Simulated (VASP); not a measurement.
# CoSn (P2_13) in VASP: single point with PBEsol

Aim: the single point of CoSn with PBEsol.

Program: VASP 6.6.1. These are calculated values, not measurements. Logs are shortened: lines on timing, memory, paths and dates and some standing lists are left out, and cuts for length are marked.

### 1 The cell of the first run

The structure is cubic, space group P2_13 (No. 198). Conventional cell: a = 4.725 Å, b = 4.725 Å, c = 4.725 Å, α = 90.00°, β = 90.00°, γ = 90.00°. Within 3.3 Å of Co (site symmetry 3) lie 7 Sn at 2.47 to 2.59 Å and 6 Co at 2.91 Å. Within 3.3 Å of Sn (site symmetry 3) lie 7 Co at 2.47 to 2.59 Å and 6 Sn at 2.92 Å.

### 2 Single point, PBEsol, collinear spin, ferromagnetic start

The input, INCAR:

```
SYSTEM = CoSn
PREC = Accurate ; ENCUT = 600
EDIFF = 1E-6 ; ISMEAR = 0
SIGMA = 0.1 ; LREAL = .False.
LASPH = .True. ; NELM = 200
ALGO = Normal ; ISIF = 2
LWAVE = .False. ; LCHARG = .True.
ISPIN = 2 ; MAGMOM = 3 3 3 3 0 0 0 0
LORBIT = 11 ; LMAXMIX = 4
GGA = PS ; LELF = .True.
LVHAR = .True. ; NBANDS = 60
GGA_COMPAT = .False.
```

The input, KPOINTS:

```
Automatic mesh
0
Gamma
  4 4 4
  0 0 0
```

The input, POSCAR:

```
CoSn
1.0
    4.7249180038      0.0000000000      0.0000000000
    0.0000000000      4.7249180038      0.0000000000
    0.0000000000      0.0000000000      4.7249180038
Co Sn
4 4
Direct
    0.1456446743      0.1456446743      0.1456446743
    0.3543553257      0.8543553257      0.6456446743
    0.6456446743      0.3543553257      0.8543553257
    0.8543553257      0.6456446743      0.3543553257
    0.8433288496      0.8433288496      0.8433288496
    0.6566711504      0.1566711504      0.3433288496
    0.3433288496      0.6566711504      0.1566711504
    0.1566711504      0.3433288496      0.6566711504
```

Potentials or basis: VASP PAW PBE potentials, release 64 (Co, Sn_d).

Launch:

```sh
cat potpaw_PBE.64/Co/POTCAR potpaw_PBE.64/Sn_d/POTCAR > POTCAR
mpirun -np 1 vasp_std > vasp.out
```

OUTCAR:

```text
SYSTEM = CoSn
   PREC = Accurate
   ENCUT = 600
   EDIFF = 1E-6
   ISMEAR = 0
   LREAL = .False.
   LASPH = .True.
   NELM = 200
   ISIF = 2
   ISPIN = 2
   LORBIT = 11
   GGA = PS

 ion  position               nearest neighbor table
   1  0.146  0.146  0.146-   5 2.47   6 2.49   7 2.49   8 2.49   7 2.59   8 2.59   6 2.59   3 2.91
                             4 2.91   2 2.91   2 2.91   4 2.91   3 2.91
   2  0.354  0.854  0.646-   6 2.47   5 2.49   7 2.49   8 2.49   7 2.59   8 2.59   5 2.59   1 2.91
                             1 2.91   3 2.91   3 2.91   4 2.91   4 2.91
   3  0.646  0.354  0.854-   7 2.47   6 2.49   5 2.49   8 2.49   8 2.59   6 2.59   5 2.59   1 2.91
                             4 2.91   2 2.91   2 2.91   4 2.91   1 2.91
   4  0.854  0.646  0.354-   8 2.47   6 2.49   7 2.49   5 2.49   6 2.59   5 2.59   7 2.59   1 2.91
                             3 2.91   2 2.91   1 2.91   2 2.91   3 2.91
   5  0.843  0.843  0.843-   1 2.47   2 2.49   3 2.49   4 2.49   3 2.59   4 2.59   2 2.59   8 2.92
                             8 2.92   6 2.92   6 2.92   7 2.92   7 2.92
   6  0.657  0.157  0.343-   2 2.47   1 2.49   3 2.49   4 2.49   3 2.59   4 2.59   1 2.59   7 2.92
                             7 2.92   5 2.92   8 2.92   5 2.92   8 2.92
   7  0.343  0.657  0.157-   3 2.47   2 2.49   1 2.49   4 2.49   4 2.59   2 2.59   1 2.59   6 2.92
                             6 2.92   8 2.92   8 2.92   5 2.92   5 2.92
   8  0.157  0.343  0.657-   4 2.47   2 2.49   3 2.49   1 2.49   2 2.59   1 2.59   3 2.59   5 2.92
                             5 2.92   7 2.92   7 2.92   6 2.92   6 2.92

  LATTYP: Found a simple cubic cell.
 ALAT       =     4.7249180038

  Lattice vectors:

 A1 = (   4.7249180038,   0.0000000000,   0.0000000000)
 A2 = (   0.0000000000,   4.7249180038,   0.0000000000)
 A3 = (   0.0000000000,   0.0000000000,   4.7249180038)

Analysis of symmetry for initial positions (statically):
=====================================================================
 Subroutine PRICEL returns:
 Original cell was already a primitive cell.

 Routine SETGRP: Setting up the symmetry group for a
 simple cubic supercell.

 Subroutine GETGRP returns: Found 12 space group operations
 (whereof  3 operations were pure point group operations)
 out of a pool of 48 trial point group operations.

The static configuration has the point symmetry C_3 .
 The point group associated with its full space group is T   .

Analysis of symmetry for dynamics (positions and initial velocities):
=====================================================================
 Subroutine PRICEL returns:
 Original cell was already a primitive cell.

 Routine SETGRP: Setting up the symmetry group for a
 simple cubic supercell.

 Subroutine GETGRP returns: Found 12 space group operations
 (whereof  3 operations were pure point group operations)
 out of a pool of 48 trial point group operations.

The dynamic configuration has the point symmetry C_3 .
[... 165 lines left out ...]

 val. band max:       13.6376465561   @ k =   0.5000   0.5000   0.0000
 cond. band min:      13.8189333172   @ k =   0.5000   0.5000   0.2500
 fundamental gap:      0.1812867611
 Fermi energy:        13.6555071919

 spin component 1

 k-point     1 :       0.0000    0.0000    0.0000
  band No.  band energies     occupation
      1      -8.1077      1.00000
      2      -8.1077      1.00000
      3      -8.1077      1.00000
      4      -7.9718      1.00000
      5      -7.9718      1.00000
      6      -7.9718      1.00000
[... 660 lines left out ...]
     57      21.6866      0.00000
     58      21.6866      0.00000
 Fermi energy:        13.6555071919

 spin component 2

 k-point     1 :       0.0000    0.0000    0.0000
  band No.  band energies     occupation
      1      -8.1077      1.00000
      2      -8.1077      1.00000
      3      -8.1077      1.00000
      4      -7.9718      1.00000
      5      -7.9718      1.00000
      6      -7.9718      1.00000
[... 660 lines left out ...]
     57      21.6866      0.00000
     58      21.6866      0.00000
 [bands above 58 left out]

------------------------ aborting loop because EDIFF is reached ----------------------------------------

  FORCE on cell =-STRESS in cart. coord.  units (eV):
  Direction    XX          YY          ZZ          XY          YZ          ZX
  --------------------------------------------------------------------------------------
  -------------------------------------------------------------------------------------
  Total       18.6732717     18.6732717     18.6732717     -0.0000000      0.0000000      0.0000000
  in kB      283.6273917    283.6273917    283.6273917     -0.0000000      0.0000000      0.0000000
  external PRESSURE =     283.6273917 kB  Pullay stress =       0.0000000 kB

 VOLUME and BASIS-vectors are now :
 -----------------------------------------------------------------------------
  energy-cutoff  :      600.00
  volume of cell :      105.48
      direct lattice vectors                 reciprocal lattice vectors
     4.724918004  0.000000000  0.000000000     0.211643884  0.000000000  0.000000000
     0.000000000  4.724918004  0.000000000     0.000000000  0.211643884  0.000000000
     0.000000000  0.000000000  4.724918004     0.000000000  0.000000000  0.211643884

 POSITION                                       TOTAL-FORCE (eV/Angst)
 -----------------------------------------------------------------------------------
      0.68816      0.68816      0.68816         0.064836      0.064836      0.064836
      1.67430      4.03676      3.05062        -0.064836     -0.064836      0.064836
      3.05062      1.67430      4.03676         0.064836     -0.064836     -0.064836
      4.03676      3.05062      1.67430        -0.064836      0.064836     -0.064836
      3.98466      3.98466      3.98466        -0.204138     -0.204138     -0.204138
      3.10272      0.74026      1.62220         0.204138      0.204138     -0.204138
      1.62220      3.10272      0.74026        -0.204138      0.204138      0.204138
      0.74026      1.62220      3.10272         0.204138     -0.204138      0.204138
 -----------------------------------------------------------------------------------
    total drift:                               -0.000000      0.000000     -0.000000

  FREE ENERGIE OF THE ION-ELECTRON SYSTEM (eV)
  ---------------------------------------------------
  free  energy   TOTEN  =       -46.8890671420 eV

  energy  without entropy=      -46.8804536842  energy(sigma->0) =      -46.88476041

 total charge

# of ion       s       p       d       tot
------------------------------------------
    1        0.395   0.512   7.636   8.543
    2        0.395   0.512   7.636   8.543
    3        0.395   0.512   7.636   8.543
    4        0.395   0.512   7.636   8.543
    5        1.117   1.472  10.181  12.770
    6        1.117   1.472  10.181  12.770
    7        1.117   1.472  10.181  12.770
    8        1.117   1.472  10.181  12.770
--------------------------------------------------
tot          6.047   7.934  71.269  85.250

 magnetization (x)

# of ion       s       p       d       tot
------------------------------------------
    1       -0.000  -0.000  -0.000  -0.000
    2       -0.000  -0.000  -0.000  -0.000
    3       -0.000  -0.000  -0.000  -0.000
    4       -0.000  -0.000  -0.000  -0.000
    5        0.000   0.000   0.000   0.000
    6        0.000   0.000   0.000   0.000
    7        0.000   0.000   0.000   0.000
    8        0.000   0.000   0.000   0.000
--------------------------------------------------
tot          0.000   0.000  -0.000  -0.000
```

OSZICAR:

```text
N       E                     dE             d eps       ncg     rms          rms(c)
DAV:   1     0.107774801555E+04    0.10777E+04   -0.43288E+04  2688   0.292E+03
DAV:   2     0.157736812015E+03   -0.92001E+03   -0.87845E+03  2640   0.707E+02
DAV:   3    -0.341377581117E+02   -0.19187E+03   -0.18352E+03  2648   0.269E+02
DAV:   4    -0.470184351269E+02   -0.12881E+02   -0.12690E+02  2948   0.778E+01
DAV:   5    -0.473395901945E+02   -0.32116E+00   -0.32067E+00  3124   0.121E+01    0.277E+01
DAV:   6    -0.535911333284E+02   -0.62515E+01   -0.44974E+01  3160   0.635E+01    0.228E+01
DAV:   7    -0.468209593689E+02    0.67702E+01   -0.26498E+01  3012   0.542E+01    0.769E+00
DAV:   8    -0.469413575554E+02   -0.12040E+00   -0.21827E+00  3144   0.861E+00    0.260E+00
DAV:   9    -0.468943696213E+02    0.46988E-01   -0.27151E-01  2928   0.471E+00    0.146E+00
DAV:  10    -0.468937530865E+02    0.61653E-03   -0.27067E-02  3460   0.112E+00    0.428E-01
DAV:  11    -0.468891145944E+02    0.46385E-02   -0.29873E-03  3476   0.425E-01    0.202E-01
DAV:  12    -0.468890968951E+02    0.17699E-04   -0.72899E-04  3024   0.214E-01    0.948E-02
DAV:  13    -0.468890653096E+02    0.31586E-04   -0.77992E-05  3764   0.602E-02    0.485E-02
DAV:  14    -0.468890669900E+02   -0.16804E-05   -0.15026E-05  2640   0.307E-02    0.190E-02
DAV:  15    -0.468890671420E+02   -0.15198E-06   -0.22623E-06  1924   0.125E-02
   1 F= -.46889067E+02 E0= -.46884760E+02  d E =-.861346E-02  mag=     0.0000
```

stdout:

```text
POSCAR found type information on POSCAR CoSn
 POSCAR found :  2 types and       8 ions
 scaLAPACK will be used
 -----------------------------------------------------------------------------
|                                                                             |
|                                                                             |
|     You enforced a specific xc type in the INCAR file but a different       |
|     I HOPE YOU KNOW WHAT YOU ARE DOING!                                     |
|                                                                             |
 -----------------------------------------------------------------------------

 LDA part: xc-table for (Slater+PW92), standard interpolation
 POSCAR, INCAR and KPOINTS ok, starting setup
 FFT: planning ... GRIDC
 FFT: planning ... GRID_SOFT
 FFT: planning ... GRID
 WAVECAR not read
 entering main loop
```

Wall time 1.8 min (1 thread of Intel Xeon Platinum 8559C (Emerald Rapids), shared host); peak memory 0.35 GiB.

Results:

| Property | Result |
| --- | --- |
| Free energy | -46.8891 eV |
| Pressure | 28.4 GPa |
| Largest force | 0.354 eV/Å |
| Band gap on the k mesh | zero (filled and empty bands overlap) |
| Net moment | 0.00 μB per cell |
| Valence electrons inside the program's atomic spheres | Co 8.54; Sn 12.77 |

Forces on the atoms (eV/Å):
```
Co   0.065  0.065  0.065
Co  -0.065 -0.065  0.065
Co   0.065 -0.065 -0.065
Co  -0.065  0.065 -0.065
Sn  -0.204 -0.204 -0.204
Sn   0.204  0.204 -0.204
Sn  -0.204  0.204  0.204
Sn   0.204 -0.204  0.204
```

Caveat: the cell stands under pressure; the PAW data sets were made with another functional, which shifts forces and pressure a little; spin-orbit coupling is left out, which moves the levels of the heavy elements.
